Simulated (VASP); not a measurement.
LaHg3, 4 atoms in the cell. Symmetry: P-6m2, No. 187, hexagonal system. The conventional cell has a = 4.040 Å, b = 4.040 Å, c = 8.548 Å, α = 90.00°, β = 90.00°, γ = 120.00°. Hg (site symmetry 3m) is surrounded by 3 Hg at 3.07 Å and 3 La at 3.26 Å. Around Hg (site symmetry -6m2) lie 6 Hg at 3.07 Å. La (site symmetry -6m2) has 6 Hg at 3.26 Å as nearest neighbours. The cell comes from a database or a generator and needn't be the stable form of this composition.

| Property | Result |
| --- | --- |
| Program | VASP 6.6.1 |
| Task | single point |
| Functional | RPBE |
| Potentials or basis | VASP PAW PBE potentials, release 54 (Hg, La) |
| Cutoff | 520 eV |
| k mesh | 8 × 8 × 3 |
| Occupations | gaussian, width 0.02 eV |
| Spin | no spin polarisation |
| Further INCAR settings | ALGO = Normal; EDIFF = 1.00e-07 |

Potentials or basis: VASP PAW PBE potentials, release 54 (Hg, La).

The run is started by

```console
$ python run.py
```

Hardware: 1 thread of Intel(R) Xeon(R) 6975P-C (Granite Rapids), with other jobs on the host.

Task: How long does it take, and how much memory?

Result: Wall time 52 s on 1 thread of Intel(R) Xeon(R) 6975P-C (Granite Rapids), with other jobs on the host, peak memory 0.26 GiB. Counts: scf iterations 17, k points 20.
